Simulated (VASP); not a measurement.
# Mo3Pt (Pm-3m) in VASP: further runs

One crystal, Mo3Pt, is run at these levels: r2SCAN; tasks: single point, relaxation of cell and atoms.

Everything below comes from runs of VASP 6.6.1. Logs are shortened: lines on timing, memory, paths and dates and some standing lists are left out, and cuts for length are marked.

## 1. The structure

It takes space group Pm-3m (No. 221, cubic). Conventional cell: a = 3.948 Å, b = 3.948 Å, c = 3.948 Å, α = 90.00°, β = 90.00°, γ = 90.00°. Mo (site symmetry 4/mmm) is surrounded by 8 Mo at 2.79 Å and 4 Pt at 2.79 Å. Pt (site symmetry m-3m) has 12 Mo at 2.79 Å as nearest neighbours.

The cell comes from a database or a generator and needn't be the stable form of this composition.

## 2. Single point, r2SCAN

Contents of POSCAR:

```
Mo3Pt
1.0
    3.9482372629      0.0000000000      0.0000000000
    0.0000000000      3.9482372629      0.0000000000
    0.0000000000      0.0000000000      3.9482372629
Mo Pt
3 1
Direct
    0.0000000000      0.5000000000      0.5000000000
    0.5000000000      0.0000000000      0.5000000000
    0.5000000000      0.5000000000      0.0000000000
    0.0000000000      0.0000000000      0.0000000000
```

Contents of INCAR.step1:

```
PREC = Accurate
ENCUT = 520
ISMEAR = 0
SIGMA = 0.1
LREAL = False
LASPH = True
NELM = 100
NBANDS = 34
GGA = PE
ALGO = Normal
EDIFF = 1E-4
LWAVE = True
LCHARG = False
```

Contents of INCAR.step2:

```
PREC = Accurate
ENCUT = 520
EDIFF = 1E-6
ISMEAR = 0
SIGMA = 0.1
LREAL = False
LASPH = True
NELM = 100
ALGO = Normal
ISIF = 2
LWAVE = False
LCHARG = False
METAGGA = R2SCAN
LMIXTAU = True
NBANDS = 34
ISTART = 1
```

Contents of KPOINTS:

```
regular mesh
0
Gamma
  4 4 4
```

Potentials or basis: VASP PAW PBE potentials, release 64 (Mo_sv, Pt).

Started as:

```sh
$ cat potpaw_PBE.64/Mo_sv/POTCAR potpaw_PBE.64/Pt/POTCAR > POTCAR
$ cp INCAR.step1 INCAR
$ mpirun -np 1 vasp_std > vasp.out
$ cp INCAR.step2 INCAR
$ mpirun -np 1 vasp_std > vasp.out
```

OUTCAR:

```text
PREC = Accurate
   ENCUT = 520
   EDIFF = 1E-6
   ISMEAR = 0
   LREAL = False
   LASPH = True
   NELM = 100
   ISIF = 2
   METAGGA = R2SCAN
   ISTART = 1

 ion  position               nearest neighbor table
   1  0.000  0.500  0.500-   2 2.79   3 2.79   4 2.79   3 2.79   4 2.79   2 2.79   4 2.79   4 2.79
                             2 2.79   3 2.79   3 2.79   2 2.79
   2  0.500  0.000  0.500-   1 2.79   3 2.79   4 2.79   3 2.79   4 2.79   1 2.79   3 2.79   3 2.79
                             1 2.79   4 2.79   4 2.79   1 2.79
   3  0.500  0.500  0.000-   1 2.79   2 2.79   4 2.79   1 2.79   2 2.79   2 2.79   4 2.79   2 2.79
                             1 2.79   4 2.79   1 2.79   4 2.79
   4  0.000  0.000  0.000-   1 2.79   2 2.79   3 2.79   1 2.79   2 2.79   1 2.79   3 2.79   1 2.79
                             2 2.79   3 2.79   2 2.79   3 2.79

  LATTYP: Found a simple cubic cell.
 ALAT       =     3.9482372629

  Lattice vectors:

 A1 = (   3.9482372629,   0.0000000000,   0.0000000000)
 A2 = (   0.0000000000,   3.9482372629,   0.0000000000)
 A3 = (   0.0000000000,   0.0000000000,   3.9482372629)

Analysis of symmetry for initial positions (statically):
=====================================================================
 Subroutine PRICEL returns:
 Original cell was already a primitive cell.

 Routine SETGRP: Setting up the symmetry group for a
 simple cubic supercell.

 Subroutine GETGRP returns: Found 48 space group operations
 (whereof 48 operations were pure point group operations)
 out of a pool of 48 trial point group operations.

The static configuration has the point symmetry O_h .

Analysis of symmetry for dynamics (positions and initial velocities):
=====================================================================
 Subroutine PRICEL returns:
 Original cell was already a primitive cell.

 Routine SETGRP: Setting up the symmetry group for a
 simple cubic supercell.

 Subroutine GETGRP returns: Found 48 space group operations
 (whereof 48 operations were pure point group operations)
 out of a pool of 48 trial point group operations.

The dynamic configuration has the point symmetry O_h .

 Subroutine INISYM returns: Found 48 space group operations
 (whereof 48 operations are pure point group operations),
 and found     1 'primitive' translations

----------------------------------------------------------------------------------------

                                     Primitive cell

  volume of cell :      61.5474

  direct lattice vectors                    reciprocal lattice vectors
     3.948237263  0.000000000  0.000000000     0.253277585  0.000000000  0.000000000
     0.000000000  3.948237263  0.000000000     0.000000000  0.253277585  0.000000000
     0.000000000  0.000000000  3.948237263     0.000000000  0.000000000  0.253277585

  length of vectors
     3.948237263  3.948237263  3.948237263     0.253277585  0.253277585  0.253277585

  position of ions in fractional coordinates (direct lattice)
     0.000000000  0.500000000  0.500000000
     0.500000000  0.000000000  0.500000000
     0.500000000  0.500000000  0.000000000
     0.000000000  0.000000000  0.000000000

  ion indices of the primitive-cell ions
   primitive index   ion index
                 1           1
                 2           2
                 3           3
                 4           4

----------------------------------------------------------------------------------------

 KPOINTS: regular mesh

Automatic generation of k-mesh.
 Grid dimensions read from file:
 generate k-points for:    4    4    4

 Generating k-lattice:

  Cartesian coordinates                     Fractional coordinates (reciprocal lattice)
     0.063319396  0.000000000  0.000000000     0.250000000  0.000000000  0.000000000
     0.000000000  0.063319396  0.000000000     0.000000000  0.250000000  0.000000000
     0.000000000  0.000000000  0.063319396     0.000000000  0.000000000  0.250000000

  Length of vectors
     0.063319396  0.063319396  0.063319396

  Shift w.r.t. Gamma in fractional coordinates (k-lattice)
     0.000000000  0.000000000  0.000000000

 Subroutine IBZKPT returns following result:
 ===========================================

 Found     10 irreducible k-points:

 Following reciprocal coordinates:
            Coordinates               Weight
  0.000000  0.000000  0.000000      1.000000
  0.250000  0.000000  0.000000      6.000000
  0.500000  0.000000  0.000000      3.000000
  0.250000  0.250000  0.000000     12.000000
  0.500000  0.250000  0.000000     12.000000
  0.500000  0.500000  0.000000      3.000000
  0.250000  0.250000  0.250000      8.000000
  0.500000  0.250000  0.250000     12.000000
  0.500000  0.500000  0.250000      6.000000
  0.500000  0.500000  0.500000      1.000000
   k-points           NKPTS =     10   k-points in BZ     NKDIM =     10   number of bands    NBANDS=     34
   number of dos      NEDOS =    301   number of ions     NIONS =      4
   total plane-waves  NPLWV =  27000
   dimension x,y,z NGX =    30 NGY =   30 NGZ =   30
   dimension x,y,z NGXF=    60 NGYF=   60 NGZF=   60
   ions per type =               3   1
   NGX,Y,Z   is equivalent  to a cutoff of  12.63, 12.63, 12.63 a.u.
   NGXF,Y,Z  is equivalent  to a cutoff of  25.26, 25.26, 25.26 a.u.
 SYSTEM =  unknown system
   PREC   = accura    normal or accurate (medium, high low for compatibility)
   ISTART =      1    job   : 0-new  1-cont  2-samecut
   ICHARG =      0    charge: 1-file 2-atom 10-const
   ISPIN  =      1    spin polarized calculation?
   LNONCOLLINEAR =      F non collinear calculations
   LSORBIT =      F    spin-orbit coupling
   LASPH  =      T    aspherical Exc in radial PAW
   ENCUT  =  520.0 eV  38.22 Ry    6.18 a.u.   7.34  7.34  7.34*2*pi/ulx,y,z
   NELM   =    100;   NELMIN=  2; NELMDL=  0     # of ELM steps
   EDIFF  = 0.1E-05   stopping-criterion for ELM
   LREAL  =      F    real-space projection
   EDIFFG = 0.1E-04   stopping-criterion for IOM
   NSW    =      0    number of steps for IOM
   IBRION =     -1    ionic relax: 0-MD 1-quasi-New 2-CG
   NFREE  =      0    steps in history (QN), initial steepest desc. (CG)
   ISIF   =      2    stress and relaxation
   ISYM   =      2    0-nonsym 1-usesym 2-fastsym
   POTIM  = 0.5000    time-step for ionic-motion
   TEBEG  =    0.0;   TEEND  =   0.0 temperature during run
   PSTRESS=    0.0 pullay stress
   NELECT =      52.0000    total number of electrons
   NUPDOWN=      -1.0000    fix difference up-down
   EMIN   =  10.00;   EMAX   =-10.00  energy-range for DOS
   EFERMI =   0.00;   METHOD = LEGACY
   ISMEAR =     0;   SIGMA  =   0.10  broadening in eV -4-tet -1-fermi 0-gaus
   EFERMI_NEDOS =   21; number of points for ismear=-14 and -15
   IALGO  =     38    algorithm
   IMIX   =      4    mixing-type and parameters
     AMIX     =   0.40;   BMIX     =  1.00
     AMIX_MAG =   1.60;   BMIX_MAG =  1.00
  volume/ion in A,a.u.               =      15.39       103.84
  Fermi-wavevector in a.u.,A,eV,Ry     =   1.547650  2.924634 32.588946  2.395220
  Thomas-Fermi vector in A             =   2.652713
   LORBIT       =      0    0 simple, 1 ext, 2 COOP (PROOUT), +10 PAW based schemes
   METAGGA = R2SCAN    functional components
   LHFCALC =     F    Hartree Fock is set to
   AEXX    =    0.0000 exact exchange contribution
   IVDW    =     0    specifies the selected vdW correction
   LEPSILON=     F    determine dielectric tensor
   LRPA    =     F    only Hartree local field effects (RPA)
 non-spin polarized calculation
 Gauss-broadening in eV      SIGMA  =   0.10
  energy-cutoff  :      520.00
  volume of cell :       61.55
 maximum number of plane-waves:      1674
 NGX is ok and might be reduce to    30
   NGX = 15   NGY = 15   NGZ = 15

 number of electron      52.0000012 magnetization

 Free energy of the ion-electron system (eV)
  ---------------------------------------------------
  ext. energy  EPLUGINS =         0.00000000
  ---------------------------------------------------
  free energy    TOTEN  =      -130.14948480 eV

  energy without entropy =     -130.13613978  energy(sigma->0) =     -130.14281229

 E-fermi :  12.1126     XC(G=0): -14.6978

 val. band max:       12.0844098596   @ k =   0.5000   0.2500   0.0000
 cond. band min:      12.3190332938   @ k =   0.2500   0.0000   0.0000
 fundamental gap:      0.2346234342
 Fermi energy:        12.1126044285

 k-point     1 :       0.0000    0.0000    0.0000
  band No.  band energies     occupation
      1     -50.7310      2.00000
      2     -50.4424      2.00000
      3     -50.4424      2.00000
      4     -24.4695      2.00000
      5     -24.4695      2.00000
      6     -24.4695      2.00000
[... 26 lines left out ...]
     33      16.2776      0.00000
     34      16.9302      0.00000

 k-point     2 :       0.2500    0.0000    0.0000
  band No.  band energies     occupation
      1     -50.6941      2.00000
      2     -50.4792      2.00000
      3     -50.4419      2.00000
      4     -24.3892      2.00000
      5     -24.3892      2.00000
      6     -24.3408      2.00000
[... 26 lines left out ...]
     33      15.5346      0.00000
     34      16.9338      0.00000

 k-point     3 :       0.5000    0.0000    0.0000
  band No.  band energies     occupation
      1     -50.6342      2.00000
      2     -50.5391      2.00000
      3     -50.4414      2.00000
      4     -24.2782      2.00000
      5     -24.2782      2.00000
      6     -24.0778      2.00000
[... 26 lines left out ...]
     33      15.2437      0.00000
     34      16.9374      0.00000

 k-point     4 :       0.2500    0.2500    0.0000
  band No.  band energies     occupation
      1     -50.6615      2.00000
      2     -50.4901      2.00000
      3     -50.4629      2.00000
      4     -24.4405      2.00000
      5     -24.3030      2.00000
      6     -24.1578      2.00000
[... 26 lines left out ...]
     33      15.7017      0.00000
     34      16.8681      0.00000

 k-point     5 :       0.5000    0.2500    0.0000
  band No.  band energies     occupation
      1     -50.6060      2.00000
      2     -50.5382      2.00000
      3     -50.4696      2.00000
      4     -24.3144      2.00000
      5     -24.3038      2.00000
      6     -24.1749      2.00000
[... 26 lines left out ...]
     33      15.3580      0.00000
     34      15.5584      0.00000

 k-point     6 :       0.5000    0.5000    0.0000
  band No.  band energies     occupation
      1     -50.5382      2.00000
      2     -50.5372      2.00000
      3     -50.5372      2.00000
      4     -24.4335      2.00000
      5     -24.3457      2.00000
      6     -23.9687      2.00000
[... 26 lines left out ...]
     33      16.5439      0.00000
     34      16.8065      0.00000

 k-point     7 :       0.2500    0.2500    0.2500
  band No.  band energies     occupation
      1     -50.6341      2.00000
      2     -50.4896      2.00000
      3     -50.4896      2.00000
      4     -24.5447      2.00000
      5     -24.2136      2.00000
      6     -24.2136      2.00000
[... 26 lines left out ...]
     33      16.4842      0.00000
     34      17.7752      0.00000

 k-point     8 :       0.5000    0.2500    0.2500
  band No.  band energies     occupation
      1     -50.5857      2.00000
      2     -50.5375      2.00000
      3     -50.4892      2.00000
      4     -24.5253      2.00000
      5     -24.3187      2.00000
      6     -24.2622      2.00000
[... 26 lines left out ...]
     33      14.9433      0.00000
     34      15.9078      0.00000

 k-point     9 :       0.5000    0.5000    0.2500
  band No.  band energies     occupation
      1     -50.5374      2.00000
      2     -50.5369      2.00000
      3     -50.5369      2.00000
      4     -24.6170      2.00000
      5     -24.4245      2.00000
      6     -24.2836      2.00000
[... 26 lines left out ...]
     33      16.1288      0.00000
     34      16.3409      0.00000

 k-point    10 :       0.5000    0.5000    0.5000
  band No.  band energies     occupation
      1     -50.5366      2.00000
      2     -50.5366      2.00000
      3     -50.5366      2.00000
      4     -24.7847      2.00000
      5     -24.4154      2.00000
      6     -24.4154      2.00000
[... 26 lines left out ...]
     33      15.1486      0.00000
     34      16.3061      0.00000

------------------------ aborting loop because EDIFF is reached ----------------------------------------

  FORCE on cell =-STRESS in cart. coord.  units (eV):
  Direction    XX          YY          ZZ          XY          YZ          ZX
  --------------------------------------------------------------------------------------
  -------------------------------------------------------------------------------------
  Total        0.3823365      0.3823365      0.3823365      0.0000000      0.0000000      0.0000000
  in kB        9.9528303      9.9528303      9.9528303      0.0000000      0.0000000      0.0000000
  external PRESSURE =       9.9528303 kB  Pullay stress =       0.0000000 kB

 VOLUME and BASIS-vectors are now :
 -----------------------------------------------------------------------------
  energy-cutoff  :      520.00
  volume of cell :       61.55
      direct lattice vectors                 reciprocal lattice vectors
     3.948237263  0.000000000  0.000000000     0.253277585  0.000000000  0.000000000
     0.000000000  3.948237263  0.000000000     0.000000000  0.253277585  0.000000000
     0.000000000  0.000000000  3.948237263     0.000000000  0.000000000  0.253277585

 POSITION                                       TOTAL-FORCE (eV/Angst)
 -----------------------------------------------------------------------------------
      0.00000      1.97412      1.97412         0.000000      0.000000      0.000000
      1.97412      0.00000      1.97412         0.000000      0.000000      0.000000
      1.97412      1.97412      0.00000         0.000000      0.000000      0.000000
      0.00000      0.00000      0.00000         0.000000      0.000000      0.000000
 -----------------------------------------------------------------------------------
    total drift:                                0.000000      0.000000     -0.000000

  FREE ENERGIE OF THE ION-ELECTRON SYSTEM (eV)
  ---------------------------------------------------
  free  energy   TOTEN  =      -130.1494848045 eV

  energy  without entropy=     -130.1361397775  energy(sigma->0) =     -130.14281229
```

Wall time 35 s (1 thread of Intel Xeon 6975P-C (Granite Rapids), shared host); peak memory 0.17 GiB.

Results:

| Property | Result |
| --- | --- |
| Free energy | -130.1495 eV |
| Pressure | 1.0 GPa |
| Band gap on the k mesh | none (metal or under the smearing width) |

Levels at points of the mesh, in eV from the Fermi level:
| k point | band 24 | band 25 | band 26 | band 27 | band 28 | band 29 |
| --- | --- | --- | --- | --- | --- | --- |
| (0.00, 0.00, 0.00) | 0.28 | 2.97 | 2.97 | 2.97 | 3.39 | 3.39 |
| (0.50, 0.00, 0.00) | -0.10 | -0.09 | -0.09 | 0.77 | 1.03 | 1.11 |
| (0.50, 0.50, 0.00) | -2.15 | -2.07 | 0.28 | 0.28 | 0.51 | 0.58 |
| (0.50, 0.50, 0.50) | -1.14 | 0.68 | 0.68 | 0.68 | 1.65 | 2.74 |

Caveat: the k mesh is coarse (spacing up to 0.40 Å⁻¹), so the values aren't converged; the PAW data sets were made with another functional, which shifts forces and pressure a little. Spin-orbit coupling is left out, which matters for the levels of Pt.

## 3. Relaxation of cell and atoms, r2SCAN

This run uses another cell than the first one, of 15.69 Å³/atom, 1.020 times its volume.

Contents of POSCAR:

```
Mo3Pt
1.0
    3.9739840000      0.0000000000      0.0000000000
    0.0000000000      3.9739840000      0.0000000000
    0.0000000000      0.0000000000      3.9739840000
Mo Pt
3 1
Direct
    0.0000000000      0.5000000000      0.5000000000
    0.5000000000      0.0000000000      0.5000000000
    0.5000000000      0.5000000000      0.0000000000
    0.0000000000      0.0000000000      0.0000000000
```

Contents of INCAR.step1:

```
PREC = Accurate
ENCUT = 600
ISMEAR = 0
SIGMA = 0.1
LREAL = False
LASPH = True
NELM = 80
GGA = PE
ALGO = Normal
EDIFF = 1E-4
LWAVE = True
LCHARG = False
```

Contents of INCAR.step2:

```
PREC = Accurate
ENCUT = 600
EDIFF = 1E-7
ISMEAR = 0
SIGMA = 0.1
LREAL = False
LASPH = True
NELM = 80
ALGO = Normal
ISIF = 3
LWAVE = False
LCHARG = False
METAGGA = R2SCAN
LMIXTAU = True
IBRION = 2
NSW = 90
EDIFFG = -0.04
ISTART = 1
```

KPOINTS is that of step 2.

Potentials or basis: VASP PAW PBE potentials, release 64 (Mo_sv, Pt).

Started as:

```sh
$ cat potpaw_PBE.64/Mo_sv/POTCAR potpaw_PBE.64/Pt/POTCAR > POTCAR
$ cp INCAR.step1 INCAR
$ mpirun -np 1 vasp_std > vasp.out
$ cp INCAR.step2 INCAR
$ mpirun -np 1 vasp_std > vasp.out
```

It took 85 s on 1 thread of Intel Xeon 6975P-C (Granite Rapids), shared host; peak memory 0.2 GiB.

Results (log left out):

```
Free energy                            : -130.1438 eV
Relaxed volume                         : 15.44 Å³/atom
Relaxed cell                           : a = 3.953 Å, b = 3.953 Å, c = 3.953 Å, α = 90.00°, β = 90.00°, γ = 90.00°
Space group after relaxing (to 0.05 Å) : Pm-3m (No. 221)
Energy gained by relaxing              : 3.5 meV/atom
Ionic steps                            : 3
Pressure after relaxing                : -0.1 GPa
Band gap on the k mesh                 : none (metal or under the smearing width)
```

The path:
| step | energy change (eV) | largest force (eV/Å) | pressure (GPa) | volume (Å³) |
| --- | --- | --- | --- | --- |
| 1 | 0.0000 | 0.0000 | -4.40 | 62.76 |
| 2 | 0.1117 | 0.0000 | 14.88 | 58.92 |
| 3 | -0.0140 | 0.0000 | -0.07 | 61.77 |

Final structure:
```
Mo Pt
1.0
     3.95309    0.00000    0.00000
     0.00000    3.95309    0.00000
     0.00000    0.00000    3.95309
Mo Pt
3 1
Direct
  0.00000 0.50000 0.50000
  0.50000 0.00000 0.50000
  0.50000 0.50000 0.00000
  0.00000 0.00000 0.00000
```

Levels at points of the mesh, in eV from the Fermi level:
```tsv
k point	band 24	band 25	band 26	band 27	band 28	band 29
(0.00, 0.00, 0.00)	0.28	2.96	2.96	2.96	3.38	3.38
(0.50, 0.00, 0.00)	-0.10	-0.09	-0.09	0.77	1.03	1.11
(0.50, 0.50, 0.00)	-2.13	-2.07	0.28	0.28	0.51	0.58
(0.50, 0.50, 0.50)	-1.14	0.67	0.67	0.67	1.63	2.72
```

Caveat: the k mesh is coarse (spacing up to 0.40 Å⁻¹), so the values aren't converged; the PAW data sets were made with another functional, which shifts forces and pressure a little.
